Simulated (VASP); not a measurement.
# RbLuSe2 (R-3m) in VASP: a series of runs, part 2 of 2

VASP 6.6.1.

## 3. Single point, PBEsol

This run uses another cell than the first one, of 28.44 Å³/atom, 1.045 times its volume.

File INCAR:

```
PREC = Accurate ; ENCUT = 520
EDIFF = 1E-6 ; ISMEAR = 0
SIGMA = 0.01 ; LREAL = False
LASPH = True ; NELM = 80
ALGO = Normal ; ISIF = 2
LWAVE = False ; LCHARG = True
GGA = PS ; LELF = True
LVHAR = True ; NBANDS = 31
```

File KPOINTS:

```
regular mesh
0
Gamma
  6 6 6
```

File POSCAR:

```
RbLuSe2
1.0
    2.0460689559      1.1812984625      7.8446355600
   -2.0460689559      1.1812984625      7.8446355600
    0.0000000000     -2.3625969249      7.8446355600
Rb Lu Se
1 1 2
Direct
    0.0000000000      0.0000000000      0.0000000000
    0.5000000000      0.5000000000      0.5000000000
    0.2314315096      0.2314315096      0.2314315096
    0.7685684904      0.7685684904      0.7685684904
```

Potentials or basis: VASP PAW PBE potentials, release 64 (Rb_sv, Lu, Se).

Run with:

```bash
cat potpaw_PBE.64/Rb_sv/POTCAR potpaw_PBE.64/Lu/POTCAR potpaw_PBE.64/Se/POTCAR > POTCAR
mpirun -np 1 vasp_std > vasp.out
```

OUTCAR:

```text
PREC = Accurate
   ENCUT = 520
   EDIFF = 1E-6
   ISMEAR = 0
   LREAL = False
   LASPH = True
   NELM = 80
   ISIF = 2
   GGA = PS

 ion  position               nearest neighbor table
   1  0.000  0.000  0.000-   4 3.37   3 3.37   4 3.37   4 3.37   3 3.37   3 3.37   2 4.58   2 4.58
                             2 4.58   2 4.58   2 4.58   2 4.58
   2  0.500  0.500  0.500-   3 2.81   4 2.81   3 2.81   3 2.81   4 2.81   4 2.81   1 4.58   1 4.58
                             1 4.58   1 4.58   1 4.58   1 4.58
   3  0.231  0.231  0.231-   2 2.81   2 2.81   2 2.81   1 3.37   1 3.37   1 3.37
[... 1021 lines left out ...]
  -------------------------------------------------------------------------------------
  Total        0.1721249      0.1721249      0.1480645      0.0000000      0.0000000      0.0000000
  in kB        2.4240986      2.4240986      2.0852468      0.0000000      0.0000000      0.0000000
  external PRESSURE =       2.3111480 kB  Pullay stress =       0.0000000 kB

 VOLUME and BASIS-vectors are now :
 -----------------------------------------------------------------------------
  energy-cutoff  :      520.00
  volume of cell :      113.76
      direct lattice vectors                 reciprocal lattice vectors
     2.046068956  1.181298463  7.844635560     0.244371041  0.141087686  0.042491883
    -2.046068956  1.181298463  7.844635560    -0.244371041  0.141087686  0.042491883
     0.000000000 -2.362596925  7.844635560     0.000000000 -0.282175372  0.042491883

 POSITION                                       TOTAL-FORCE (eV/Angst)
 -----------------------------------------------------------------------------------
      0.00000      0.00000      0.00000        -0.000000      0.000000      0.000000
      0.00000      0.00000     11.76695         0.000000      0.000000      0.000000
      0.00000      0.00000      5.44649         0.000000      0.000000      0.021919
      0.00000      0.00000     18.08742         0.000000     -0.000000     -0.021919
 -----------------------------------------------------------------------------------
    total drift:                               -0.000000      0.000000     -0.000000

  FREE ENERGIE OF THE ION-ELECTRON SYSTEM (eV)
  ---------------------------------------------------
  free  energy   TOTEN  =       -20.4051502633 eV

  energy  without entropy=      -20.4051502633  energy(sigma->0) =      -20.40515026
```

OSZICAR:

```text
N       E                     dE             d eps       ncg     rms          rms(c)
DAV:   1     0.326055969371E+03    0.32606E+03   -0.19168E+04  2896   0.375E+03
DAV:   2     0.193179335300E+02   -0.30674E+03   -0.28808E+03  2512   0.618E+02
DAV:   3    -0.182046896233E+02   -0.37523E+02   -0.36827E+02  2567   0.118E+02
DAV:   4    -0.211246237800E+02   -0.29199E+01   -0.28993E+01  3491   0.298E+01
DAV:   5    -0.212168345854E+02   -0.92211E-01   -0.92081E-01  2684   0.385E+00    0.747E+00
DAV:   6    -0.204781488517E+02    0.73869E+00   -0.13465E+00  3328   0.381E+01    0.437E+00
DAV:   7    -0.204050027897E+02    0.73146E-01   -0.10546E+00  2649   0.477E+00    0.176E+00
DAV:   8    -0.204036251076E+02    0.13777E-02   -0.10176E-01  2844   0.357E+00    0.530E-01
DAV:   9    -0.204044159231E+02   -0.79082E-03   -0.87329E-03  2685   0.126E+00    0.158E-01
DAV:  10    -0.204049231226E+02   -0.50720E-03   -0.17606E-03  2869   0.195E-01    0.100E-01
DAV:  11    -0.204051245442E+02   -0.20142E-03   -0.24828E-04  2389   0.137E-01    0.268E-02
DAV:  12    -0.204051465173E+02   -0.21973E-04   -0.76074E-05  2733   0.650E-02    0.925E-03
DAV:  13    -0.204051502965E+02   -0.37793E-05   -0.16611E-05  2474   0.259E-02    0.294E-03
DAV:  14    -0.204051502633E+02    0.33277E-07   -0.10836E-06  1718   0.123E-02
   1 F= -.20405150E+02 E0= -.20405150E+02  d E =-.212560E-84
```

stdout:

```text
POSCAR found type information on POSCAR RbLuSe
 POSCAR found :  3 types and       4 ions
 scaLAPACK will be used
 -----------------------------------------------------------------------------
|                                                                             |
|                                                                             |
|     You enforced a specific xc type in the INCAR file but a different       |
|     I HOPE YOU KNOW WHAT YOU ARE DOING!                                     |
|                                                                             |
 -----------------------------------------------------------------------------

 LDA part: xc-table for (Slater+PW92), standard interpolation
 POSCAR, INCAR and KPOINTS ok, starting setup
 FFT: planning ... GRIDC
 FFT: planning ... GRID_SOFT
 FFT: planning ... GRID
 WAVECAR not read
 entering main loop
```

It took 5 min on 1 thread of Intel Xeon Platinum 8488C (Sapphire Rapids), shared host; peak memory 0.63 GiB.

Results:

```yaml
Free_energy: -20.4052 eV
Pressure: 0.2 GPa
Largest_force: 0.022 eV/Å
Band_gap_on_the_k_mesh: 1.74 eV, indirect (least direct gap 2.53 eV)
```

Forces in eV/Å, atoms in the order of the input:
```
Rb   0.000  0.000  0.000
Lu   0.000  0.000  0.000
Se   0.000  0.000  0.022
Se   0.000  0.000 -0.022
```

Caveat: the PAW data sets were made with another functional, which shifts forces and pressure a little; spin-orbit coupling is left out, which moves the levels of the heavy elements. A hybrid or GW would open this gap; PBEsol tends to underestimate it.

## 4. Single point, PBEsol

This run uses another cell than the first one, of 30.08 Å³/atom, 1.105 times its volume.

File INCAR:

```
SYSTEM = RbLuSe2
ALGO = Normal
EDIFF = 1E-6
ENCUT = 520
GGA = PS
ISIF = 2
ISMEAR = 0
LASPH = .True.
LCHARG = .True.
LELF = .True.
LREAL = .False.
LVHAR = .True.
LWAVE = .False.
NBANDS = 31
NELM = 60
PREC = Accurate
SIGMA = 0.01
```

File KPOINTS:

```
k-points
0
Gamma
  6 6 6
  0 0 0
```

File POSCAR:

```
RbLuSe2
1.0
    2.0844441013      1.2034543630      7.9951263248
   -2.0844441013      1.2034543630      7.9951263248
    0.0000000000     -2.4069087259      7.9951263248
Rb Lu Se
1 1 2
Direct
    0.0000000000      0.0000000000      0.0000000000
    0.5000000000      0.5000000000      0.5000000000
    0.2298980783      0.2298980783      0.2298980783
    0.7701019217      0.7701019217      0.7701019217
```

Run with:

```bash
cat potpaw_PBE.64/Rb_sv/POTCAR potpaw_PBE.64/Lu/POTCAR potpaw_PBE.64/Se/POTCAR > POTCAR
mpirun -np 1 vasp_std > vasp.out
```

Run time: 5 min. Hardware: 1 thread of Intel Xeon Platinum 8488C (Sapphire Rapids), shared host; peak memory 0.64 GiB.

Results (log left out):

```yaml
Free_energy: -20.3688 eV
Pressure: -1.8 GPa
Largest_force: 0.022 eV/Å
Band_gap_on_the_k_mesh: 1.90 eV, indirect (least direct gap 2.36 eV)
```

Forces on the atoms (eV/Å):
```
Rb   0.000  0.000  0.000
Lu   0.000  0.000  0.000
Se   0.000  0.000  0.022
Se   0.000  0.000 -0.022
```

Levels at points of the mesh, in eV from the valence-band top:
```
           k point  band 21  band 22  band 23  band 24  band 25  band 26
(0.00, 0.00, 0.00)    -0.36     0.00     0.00     2.36     3.00     3.18
(0.50, 0.00, 0.00)    -1.44    -1.34    -1.03     2.29     3.83     4.34
(0.50, 0.50, 0.00)    -1.52    -0.94    -0.93     1.90     3.77     4.74
(0.50, 0.50, 0.50)    -1.25    -0.09    -0.09     2.97     3.22     3.22
```

Caveat: the PAW data sets were made with another functional, which shifts forces and pressure a little; spin-orbit coupling is left out, which moves the levels of the heavy elements. A k mesh can miss the band edges.

## 5. Summary

```tsv
cell	gap on the mesh (eV)	pressure (GPa)	largest force (eV/Å)
a = 8.075 Å, angles 28.9°, 4 atoms	1.61	2.2	0.02
a = 8.193 Å, angles 28.9°, 4 atoms	1.74	0.2	0.02
a = 8.350 Å, angles 28.9°, 4 atoms	1.90	-1.8	0.02
```

Alike in all rows: task single point; level PBEsol; potentials or basis VASP PAW PBE potentials, release 64 (Rb_sv, Lu, Se); no spin polarisation; k mesh 6 × 6 × 6; cutoff (eV) 520; smearing gaussian 0.01 eV.

Caveats: the PAW data sets were made with another functional, which shifts forces and pressure a little; spin-orbit coupling is left out, which moves the levels of the heavy elements.

Total energies depend on the potentials used, so only differences within one code and one set of settings carry meaning.
